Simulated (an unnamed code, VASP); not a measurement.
# Cross-check of Al2Se3 between VASP and the unnamed code, part 2 of 2

Wanted: the spread between two codes on one cell, functional and k mesh. Of the first pair: The structure shown is the start of the unnamed-code relaxation below; VASP solves that cell, so the two are compared at the walk's first step.

VASP 6.6.1 and the unnamed code.

So far: Starting point; the unnamed code: relaxation, PBE; VASP: single point, PBE, start cell, pair 1.

## 4. Side by side

Known differences besides the potentials themselves: the unnamed code cuts the interaction across the vacuum, VASP repeats the sheet with a dipole correction (LDIPOL); the data sets hold 54 valence electrons in the unnamed code (on its default PAW (the set named soft_2) files) and 24 in VASP; the cutoff is 420 eV in the unnamed code and 400 eV in VASP. Total energies have different zeros and are not compared.

Forces (eV/Å; atoms numbered as in POSCAR):

| atom | unnamed code x, y, z | VASP x, y, z |
| --- | --- | --- |
| Se1 | 0.002, 0.001, -0.251 | 0.002, 0.001, -0.242 |
| Se2 | -0.002, -0.001, 0.251 | -0.002, -0.001, 0.242 |
| Se3 | 0.000, 0.000, 0.000 | 0.000, 0.000, 0.000 |
| Al4 | -0.004, -0.001, 0.314 | -0.004, -0.001, 0.310 |
| Al5 | 0.004, 0.001, -0.314 | 0.004, 0.001, -0.310 |

The forces differ by 3.8 meV/Å r.m.s., which is 2.7 % of the r.m.s. force of 0.144 eV/Å (both taken over all components). Where the cell holds vacuum, a pressure given here is an average over it and none of the material.

## 5. The unnamed code: relaxation, PBE

This run makes the geometry at which the two programs are then compared.

The structure compared here is the end of the unnamed-code relaxation.

This is the run of step 2 again, met here at its other cell.

## 6. VASP: single point, PBE, relaxed cell, pair 2

The same cell, functional, mesh and smearing now go to VASP, with its own data sets.

Contents of INCAR:

```
SYSTEM = Al2Se3
PREC = Accurate
ENCUT = 400
EDIFF = 1E-06
NELM = 120
ISMEAR = -1
SIGMA = 0.05
LREAL = .FALSE.
ALGO = Normal
GGA = PE
NBANDS = 18
LORBIT = 11
LWAVE = .FALSE.
LCHARG = .FALSE.
ISIF = 2
LDIPOL = .TRUE.
IDIPOL = 3
DIPOL = 0.5 0.5 0.312
LVHAR = .TRUE.
LASPH = .TRUE.
GGA_COMPAT = .FALSE.
EFERMI = MIDGAP
NELMDL = -8
KPAR = 2
```

Contents of POSCAR:

```
Al2Se3
1.0
    3.6952298254      0.0010002795      0.0000000000
    1.8467477304      3.2007207278      0.0000000000
    0.0000000000      0.0000000000     35.8206658408
Se Al
3 2
Direct
    0.6660268727      0.6664961339      0.3964936140
    0.9991905393      0.9997981541      0.2284280761
    0.3326087060      0.3331471440      0.3124608451
    0.9993641832      0.9998387127      0.3621432160
    0.6658532288      0.6664555753      0.2627784742
```

Contents of KPOINTS:

```
Automatic mesh
0
Gamma
8 8 1
0 0 0
```

Potentials, in the order of the species: Se and Al (PBE family, release 64).

Started as:

```sh
mpirun -np 2 vasp_std
```

Numbers of over 12 decimals in the logs are rounded to 6 here.

The program printed:

```text
[banner, memory and clock lines left out]
running    2 mpi-ranks, on    1 nodes
[...]
|                                                                             |
|           W    W    AA    RRRRR   N    N  II  N    N   GGGG   !!!           |
|           W    W   A  A   R    R  NN   N  II  NN   N  G    G  !!!           |
|           W    W  A    A  R    R  N N  N  II  N N  N  G       !!!           |
|           W WW W  AAAAAA  RRRRR   N  N N  II  N  N N  G  GGG   !            |
|           WW  WW  A    A  R   R   N   NN  II  N   NN  G    G                |
|           W    W  A    A  R    R  N    N  II  N    N   GGGG   !!!           |
|                                                                             |
|     Inconsistent Bravais lattice types found for crystalline and            |
|     reciprocal lattice:                                                     |
|                                                                             |
|        Crystalline: hexagonal                                               |
[...]
|                                                                             |
|     Suggested SOLUTIONS:                                                    |
|      ) Refine the lattice parameters of your structure,                     |
|      ) and/or try changing SYMPREC.                                         |
|                                                                             |

 LDA part: xc-table for (Slater+PW92), standard interpolation
 POSCAR, INCAR and KPOINTS ok, starting setup
[...]
entering main loop
       N       E                     dE             d eps       ncg     rms          rms(c)
DAV:   1     0.166033387601E+03    0.16603E+03   -0.64659E+03  1224   0.748E+02
DAV:   2     0.117247099379E+01   -0.16486E+03   -0.15800E+03  1866   0.155E+02
DAV:   3    -0.216999431443E+02   -0.22872E+02   -0.22682E+02  1430   0.686E+01
DAV:   4    -0.224053962476E+02   -0.70545E+00   -0.70460E+00  1728   0.149E+01
[...]
DAV:  25    -0.219134757769E+02   -0.14705E-05   -0.54910E-08  1172   0.101E-03    0.185E-04
DAV:  26    -0.219134771366E+02   -0.13597E-05   -0.41239E-08  1204   0.720E-04    0.271E-04
DAV:  27    -0.219134774727E+02   -0.33604E-06   -0.63534E-09  1166   0.298E-04
   1 F= -.21913477E+02 E0= -.21913445E+02  d E =-.643683E-04
```

Hardware: 2 MPI ranks of AMD EPYC 9R14 (Zen 4), shared host.

Parts of OUTCAR (step 6):

```text
  Total        0.0424757      0.0418968      0.0375317     -0.0012440      0.0000515     -0.0015256
  in kB        0.1606558      0.1584659      0.1419559     -0.0047051      0.0001949     -0.0057703
  external PRESSURE =       0.1536926 kB  Pullay stress =       0.0000000 kB

 POSITION                                       TOTAL-FORCE (eV/Angst)
 -----------------------------------------------------------------------------------
      3.69197      2.13393     14.20267        -0.000017      0.000091      0.011675
      5.53861      3.20107      8.18245         0.000017     -0.000091     -0.011675
      1.84430      1.06664     11.19256        -0.000000      0.000000      0.000000
      5.53933      3.20120     12.97221        -0.000381     -0.000136     -0.001987
      3.69126      2.13380      9.41290         0.000381      0.000136      0.001987
 -----------------------------------------------------------------------------------
    total drift:                                0.000003      0.000001      0.000064

  FREE ENERGIE OF THE ION-ELECTRON SYSTEM (eV)
  ---------------------------------------------------
  free  energy   TOTEN  =       -21.9134774727 eV

  energy  without entropy=      -21.9134131044  energy(sigma->0) =      -21.91344529

[... 1 part as in an earlier step ...]

[... 2 further parts left out ...]
[key lines of the parts left out:]
E-fermi :  -3.2121
```

## 7. Side by side

What differs besides the data sets and the points named for the pairs above, as far as they apply: the data sets hold 54 valence electrons in the unnamed code (on its default PAW (the set named soft_2) files) and 24 in VASP. Total energies have different zeros and are not compared.

Both answers:

| quantity | unnamed code | VASP | difference |
| --- | --- | --- | --- |
| gap on the k mesh (eV) | 0.764 | 0.754 | +0.009 |

The largest component of a force difference here is 11 meV/Å. A gap on the mesh is an upper bound, since the band edges may lie between its points. Where the cell holds vacuum, a pressure given here is an average over it and none of the material.

## 8. Outcome

| Quantity | Value |
| --- | --- |
| r.m.s. force difference (single point, PBE, start cell, pair 1) | 3.8 meV/Å |
| difference in gap on the k mesh (single point, PBE, relaxed cell, pair 2) | 0.0093 eV |

The r.m.s. force difference is 3.8 meV/Å (single point, PBE, start cell, pair 1), within the 12 meV/Å picked in this series as the mark of a large difference. The data sets hold unlike numbers of valence electrons (54 in the unnamed code and 24 in VASP), so part of the differences may come from the potentials. How closely two codes agree says nothing of how well the functional describes the real material.

[Lines on the potential files, build, host, timing and source positions are cut from VASP's logs without a mark.]

[Logs are printed without paths, hosts, clocks, repeated set-up lines and the standing remarks that a program may print on its own settings, such as how far it seeks lower states.]

[Hosts, paths, dates, database ids (printed as entryN), source tags and the programs' standing remarks are cut or masked in the printed files.]

[VASP runs that did not converge can be left out without a line of their own.]
